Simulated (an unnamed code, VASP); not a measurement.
## Cs2SnBr6: VASP beside the unnamed code

Wanted: the spread between two codes on one cell, functional and k mesh. The cell is taken from a series of runs on this material, whose earlier steps may have relaxed, scaled, displaced or heated it; both programs get it as it stands.

Program: the unnamed code. Level of theory: plane waves, with VASP 6.6.1 beside it; HSE06. Results are calculated unless marked as measured.

### 1. Set-up

It takes space group Fm-3m (No. 225, cubic). The conventional cell has a = 10.986 Å, b = 10.986 Å, c = 10.986 Å, α = 90.00°, β = 90.00°, γ = 90.00°. Nearest to Cs lie 12 Br at 3.89 Å. Nearest to Sn lie 6 Br at 2.63 Å. Nearest to Br lie 1 Sn at 2.63 Å and 4 Cs at 3.89 Å. Farther neighbours and most contacts between anions are not listed.

### 2. The unnamed code: G0W0 gap, HSE06

The unnamed code runs on its default PAW (the set named soft_2) files.

Quasiparticle shifts depend on high empty states and on the cores, so they are the hardest test of two PAW sets.

Input file input.yaml:

```yaml
crystal:
  lattice:
    - [0.0, 5.4931416073, 5.4931416073]
    - [5.4931416073, 0.0, 5.4931416073]
    - [5.4931416073, 5.4931416073, 0.0]
  atoms:
    - { symbol: Cs, position: [0.75, 0.75, 0.75] }
    - { symbol: Cs, position: [0.25, 0.25, 0.25] }
    - { symbol: Sn, position: [0.0, 0.0, 0.0] }
    - { symbol: Br, position: [0.23935161, 0.23935161, 0.76064839] }
    - { symbol: Br, position: [0.76064839, 0.76064839, 0.23935161] }
    - { symbol: Br, position: [0.76064839, 0.23935161, 0.23935161] }
    - { symbol: Br, position: [0.23935161, 0.76064839, 0.23935161] }
    - { symbol: Br, position: [0.23935161, 0.76064839, 0.76064839] }
    - { symbol: Br, position: [0.76064839, 0.23935161, 0.76064839] }
kpoints:
  mp_grid: { grid: [2, 2, 2] }
hamiltonian:
  xc: hse06
scf:
  occupations: { method: fixed }
gw:
  n_empty_bands: 989
  ecut_chi: 120.0
  qp_bands: [v3, c3]
  qp_kpoints: band_edges
  screening: { model: contour_deformation }
```

On the command line:

```bash
$ dft run input.yaml --threads 3 --pin off --max-ram 92160MiB --backend cuda --devices 1 --max-vram 13GiB --events-out ev --progress --plain --runs-dir out
```

Numbers of over 12 decimals in the logs are rounded to 6 here.

Log:

```text
GPUs: using 1 of 1 available (devices: 1).
Engine: dft, x86_64-unknown-linux-gnu
Pseudopotentials: kind: paw
Pseudopotential: Cs, paw, valence charge 9, recommended cutoff 420 eV (normal), Cs.paw
Pseudopotential: Sn, paw, valence charge 14, recommended cutoff 420 eV (normal), Sn.paw
Pseudopotential: Br, paw, valence charge 7, recommended cutoff 420 eV (normal), Br.paw
Functional definition: HSE06
  parameter a = 0.25
  parameter omega = 0.11/bohr
  exchange = pbe_x - a*pbe_x_sr(omega) + a*exact_x_sr(omega)
  correlation = pbe_c
davidson cushion auto → on  (no smearing: the cushion is to keep the highest requested band from converging to the state above it; pin scf.eigensolver.cushion to override)
device memory: the entry about to start is reckoned to put 4.2 GiB on a device that reports 17.8 GiB free (of which the cap on the GPU budget leaves the run 13.0 GiB)
GPU FFT provider: cuFFT
GPU libraries: cuBLAS 13.8.2, cuFFT 12.4.0, cuSOLVER 12.3.4
Crystal: 9 atoms, lattice volume = 331.507 Å³
Basis set: ecut = 420 eV, 6423 PW (Γ)
Bands: 46, of which v1, the nominal top of the filled ones, is band 37 counted from 1 (36 counted from 0)
Symmetry: 48 space group operations
Space group: Fm-3m (ITA 225), of the structure as read, at distance tolerance 6.9e-5 Å
k-points: 3 of 8
Non-local potential: Cs, projectors of the file, l = 0: 3, l = 1: 2, l = 2: 2, l = 3: 2
Non-local potential: Sn, projectors of the file, l = 0: 2, l = 1: 2, l = 2: 2, l = 3: 2
Non-local potential: Br, projectors of the file, l = 0: 2, l = 1: 2, l = 2: 2
PAW form: soft (Blöchl's): semilocal exchange-correlation on the pseudo side does not see the compensation charge
PAW frozen core: Cs, regenerated for the run's functional, and the local potential with it (the file was generated under x = pbe(κ = 0.804, μ = 0.219515), c = pbe(β = 0.066725))
PAW frozen core: Sn, regenerated for the run's functional, and the local potential with it (the file was generated under x = pbe(κ = 0.804, μ = 0.219515), c = pbe(β = 0.066725))
PAW frozen core: Br, regenerated for the run's functional, and the local potential with it (the file was generated under x = pbe(κ = 0.804, μ = 0.219515), c = pbe(β = 0.066725))
PAW one-centre angular grid: Cs, 194 points (default); XC on 96 Gauss nodes
PAW one-centre angular grid: Sn, 590 points (default); XC on 64 Gauss nodes
PAW one-centre angular grid: Br, 110 points (default); XC on 64 Gauss nodes
Initial density: superposition of atomic densities (neutral atoms: chi_scale 0, normalization atom), corrected by the library's trained network
Initial wavefunctions: pseudopotential atomic-orbital guess
GPU buffer pool allocated for 157464 grid points (all kernels)
GPU transforms: local potential and band sums: pruned to the plane-wave sphere, on 50×54×54
Functional: x = pbe(κ = 0.804, μ = 0.219515), c = pbe(β = 0.066725), warm-up for x = pbe(κ = 0.804, μ = 0.219515) + 0.25 (exact − pbe) at short range (hse, ω = 0.207870 Å⁻¹), c = pbe(β = 0.066725); HSE06 as pw.x's `hse` composes it (authors' and Libxc's form: `xc: wpbeh`)
SCF iter   1: F=—  HF=-34076.044141 eV  |F-HF|=—  |Δ(HF+E_count)|=         —  Δρ=1.18e-3  dr2=6.13e-3  ethr=1.77e-3  ⟨swp⟩=16.0  Hψ=720  notcnv=0
preconditioner: auto → none  [insulator: Δε(μ)=1.426 eV  Ē_g=10.782 eV  n_scr=58 (ndim 8)  ℏωp=15.8 eV  f_vac=0.030]
SCF iter   2: F=—  HF=-34076.047129 eV  |F-HF|=—  |Δ(HF+E_count)|=   2.99e-3  Δρ=3.90e-4  dr2=9.93e-4  ethr=8.28e-6  ⟨swp⟩=13.3  Hψ=581  notcnv=0
SCF iter   3: F=—  HF=-34076.047153 eV  |F-HF|=—  |Δ(HF+E_count)|=   2.42e-5  Δρ=2.11e-4  dr2=2.43e-4  ethr=1.34e-6  ⟨swp⟩=4.7  Hψ=401  notcnv=0
SCF iter   4: F=-34076.047204 eV  HF=-34076.047184 eV  |F-HF|=2.02e-5  |Δ(HF+E_count)|=   3.12e-5  Δρ=1.05e-4  dr2=3.35e-5  ethr=3.28e-7  ⟨swp⟩=3.3  Hψ=340  notcnv=0
SCF 1 stopped early in 4 iterations: F = -34076.047204 eV  dr2 = 3.35e-5
  greatest PAW one-centre occupation: 0.993 electrons in one spin orbital (limit 2), on the Sn atom at site 2 (counted from 0), in its partial waves of l = 2
device memory: the entry about to start is reckoned to put 4.8 GiB (of the 4.9 GiB reckoned in all, the device holds 0.1 GiB already) on a device that reports 17.7 GiB free (of which the cap on the GPU budget leaves the run 12.9 GiB)
GPU FFT provider: cuFFT
GPU libraries: cuBLAS 13.8.2, cuFFT 12.4.0, cuSOLVER 12.3.4
Initial density: handed on by an earlier stage of this run
Initial wavefunctions: those handed on with the density
GPU buffer pool allocated for 157464 grid points (all kernels)
GPU transforms: local potential and band sums: pruned to the plane-wave sphere, on 50×54×54
Functional: x = pbe(κ = 0.804, μ = 0.219515) + 0.25 (exact − pbe) at short range (hse, ω = 0.207870 Å⁻¹), c = pbe(β = 0.066725); HSE06 as pw.x's `hse` composes it (authors' and Libxc's form: `xc: wpbeh`)
[...]
GPU FFT provider: cuFFT
GPU libraries: cuBLAS 13.8.2, cuFFT 12.4.0, cuSOLVER 12.3.4
GPU buffer pool allocated for 157464 grid points (all kernels)
GPU transforms: local potential and band sums: pruned to the plane-wave sphere, on 50×54×54
Exchange kernel: α = 0.2500, screened, ω = 0.2079 Å⁻¹, Wigner–Seitz truncation, v(0) = 1022.4121 eV·Å³, q-mesh 2×2×2, nearest image of the exchange supercell L = 15.54 Å, pair-density grid 30×30×30, without the augmentation charges, whose exchange is taken in its separable form by FFT convolution over the k-point mesh (sized by the pseudopotential files, 45×45×45 at the most), smooth part of the exact exchange by density-matrix convolution in up to 2.26 GiB of GPU memory as planned if the GPU has room (build and FFT work areas not counted)
Frozen-core exchange: fock
SCF iter   1: F=—  HF=-34101.804346 eV  |F-HF|=—  |Δ(HF+E_count)|=         —  Δρ=2.88e-5  dr2=1.04e-6  ethr=5.44e-7  ⟨swp⟩=4.0  Hψ=363  notcnv=0
preconditioner: auto → none  [insulator: Δε(μ)=2.508 eV  Ē_g=12.309 eV  n_scr=58 (ndim 8)  ℏωp=15.8 eV  f_vac=0.034]
SCF iter   2: F=—  HF=-34101.804347 eV  |F-HF|=—  |Δ(HF+E_count)|=   1.08e-6  Δρ=1.30e-5  dr2=3.19e-7  ethr=1.35e-9  ⟨swp⟩=5.3  Hψ=547  notcnv=0
iter 3 solved again at ethr=3.12e-11 eV; its pass at ethr=3.77e-10 eV (dr2=2.31e-8 eV) is discarded
SCF iter   3: F=-34101.804347 eV  HF=-34101.804347 eV  |F-HF|=1.17e-8  |Δ(HF+E_count)|=   8.23e-8  Δρ=2.58e-6  dr2=6.09e-8  ethr=3.12e-11  ⟨swp⟩=3.7  Hψ=739  notcnv=0
SCF 3 converged in 3 iterations: F = -34101.804347 eV  dr2 = 6.09e-8
hybrid outer 2: dexx = +8.297e-7 eV, tail = 1.47e-7 eV, Δε = 3.64e-3 eV (about 1.75e-4 eV left of the loop's levels)
device memory: the entry about to start is reckoned to put 7.5 GiB on a device that reports 22.0 GiB free (of which the cap on the GPU budget leaves the run 13.0 GiB)
NSCF: frozen V_eff on 3 k-points
Exchange-term sweep: 0 of 3 (spin, k) points
Exchange-term sweep: 1 of 3 (spin, k) points
Exchange-term sweep: 2 of 3 (spin, k) points
Exchange-term sweep: 3 of 3 (spin, k) points
G₀W₀ screening: q 1/3
[... further progress lines ...]
device memory: the entry about to start is reckoned to put 1.5 GiB on a device that reports 19.6 GiB free (of which the cap on the GPU budget leaves the run 13.0 GiB)
NSCF: frozen V_eff on 1 k-points
device memory: the entry about to start is reckoned to put 1.5 GiB on a device that reports 19.5 GiB free (of which the cap on the GPU budget leaves the run 13.0 GiB)
NSCF: frozen V_eff on 1 k-points
hybrid SCF converged: 2 outer / 10 inner (+4 warm-up), last move |dexx| = 8.30e-7 eV, tail = 1.47e-7 eV
Stability not checked: this state was not tested for a lower state beside it, because the functional holds exact exchange (a hybrid, or Hartree-Fock), whose exchange loop this test does not read (fock_operator; see scf.lower_state_search)
Free energy (F): -34101.804348 eV
Frozen-core exchange: fock
Harris-Foulkes:  -34101.804348 eV  (|F-HF|=1.17e-8)
Internal energy: -34101.804348 eV  (E = F + TS)
E sigma→0 (E₀):  -34101.804348 eV
Fermi energy:    1.643545 eV
--- Per-component energies (eV) ---
  E_band       = -494.237965
  E_kinetic    = 1269.732754
  E_local      = -3709.782584  (includes V_loc(G=0)·N_el)
  E_nonlocal   = 449.424136
  E_hartree    = 1523.646954
  E_xc         = -1827.881409
  E_vxc        = -776.862576  (∫ρ·V_xc dr)
  E_exx        = -148.204498  (= α·E_x^exact, valence–valence)
  E_paw        = -28122.617949  (= ΣΔE_a)
  E_vpaw       = -477.627218  (= ΣTr[D̂ρ^β])
  E_aug_tail   = -0.000004  (compensation charges beyond the density's cutoff)
  E_ewald      = -3533.885714
  E_core_change = -2.236035  (= ΣΔE_core)
  E_smearing   = -0.000000  (= −TS)
  E_closure    = -0.000000  (closes the sum)
  Σ components = -34101.804348   (vs F -34101.804348, Δ=0.00e0)
--- Band table (eV) ---
  k-point 0: bands = [... 33 lower, 1.2574, 1.6435, 1.6435, 1.6435, 4.1518, 7.9286, 8.1557, 8.1557]
  k-point 1: bands = [... 33 lower, 1.2146, 1.3790, 1.4380, 1.4380, 5.0281, 7.8123, 9.1967, 9.3955]
  k-point 2: bands = [... 33 lower, 1.0265, 1.0265, 1.1264, 1.6252, 5.2794, 8.9753, 8.9753, 9.3089]
  guard bands above this table: 5 of the run's 46 bands. The solve was not asked for them (output.publish_guard_bands: true or output.eigenvalues: true publishes all)
--- G₀W₀: contour deformation, 6 samples at zero and on the imaginary axis and 2 off it, 8 q-points, 989 empty bands' worth ---
  eigenvalues of the whole cell's RPA ε∞ on this k-mesh (on a slab, of 1 + 4πα/V) = 2.8902, 2.8902, 2.8902; static W/v taken at q = 0 is 0.345999
  gw.qp_kpoints: band_edges: 3 of 3 stored k-points solved, in 1 pass; an edge of the gap read off the rows below is read off those points alone
    ik  band        ε_KS         Σx   Σc(E_QP)       V_xc       Z   E_QP_lin       E_QP  E_QP is
     0    35      1.6435   -20.0328     2.1177   -17.0439  0.7992     0.7606     0.7723  root
     0    36      1.6435   -20.0328     2.1177   -17.0439  0.7992     0.7606     0.7723  root
     0    37      1.6435   -20.0328     2.1177   -17.0439  0.7992     0.7606     0.7723  root
     0    38      4.1518   -10.7361    -2.8240   -14.1336  0.8306     4.7277     4.7254  root
     0    39      7.9286    -4.4128    -3.2554    -8.0051  0.8568     8.2666     8.2655  root
     0    40      8.1557    -6.8826    -3.4988   -10.8991  0.8359     8.6772     8.6734  root
     1    35      1.3790   -19.7229     2.1651   -16.6657  0.7973     0.4740     0.4869  root
     1    36      1.4380   -19.8329     2.0246   -16.9700  0.7981     0.5888     0.5997  root
     1    37      1.4380   -19.8329     2.0246   -16.9700  0.7981     0.5888     0.5997  root
     1    38      5.0281   -11.9635    -2.9893   -15.6330  0.8246     5.7121     5.7084  root
     1    39      7.8123    -6.8391    -3.4851   -10.7689  0.8322     8.2583     8.2569  root
     1    40      9.1967    -4.6584    -3.3611    -8.4272  0.8520     9.6061     9.6044  root
     2    35      1.0265   -19.3969     2.1171   -16.4154  0.7947     0.1496     0.1622  root
     2    36      1.1264   -19.6819     1.7166   -17.2519  0.7963     0.4054     0.4130  root
     2    37      1.6252   -19.9766     2.1123   -16.9925  0.7992     0.7416     0.7533  root
     2    38      5.2794   -12.3622    -3.0364   -16.1061  0.8227     5.9911     5.9869  root
     2    39      8.9753    -8.1641    -3.7747   -12.5409  0.8263     9.5619     9.5774  root
     2    40      8.9753    -8.1641    -3.7747   -12.5409  0.8263     9.5619     9.5774  root
```

The job ended after 68 s (1 × NVIDIA H100 80GB HBM3 (shared by up to 6 runs) with 3 threads of AMD EPYC 7R13 (Zen 3), shared host; peak memory 2.2 GiB).

In the SCF lines HF is the Harris–Foulkes energy and dr2 the Hartree energy of the density residual, in eV; the loop may stop once dr2 is under the threshold and the program's other checks hold. Hψ counts applications of the Hamiltonian.

[end of part 1 of 2]

[Lines on the potential files, build, host, timing and source positions are cut from VASP's logs without a mark.]

[Logs are printed without paths, hosts, clocks, repeated set-up lines and the standing remarks that a program may print on its own settings, such as how far it seeks lower states.]

[Hosts, paths, dates, database ids (printed as entryN), source tags and the programs' standing remarks are cut or masked in the printed files.]

[VASP runs that did not converge can be left out without a line of their own.]
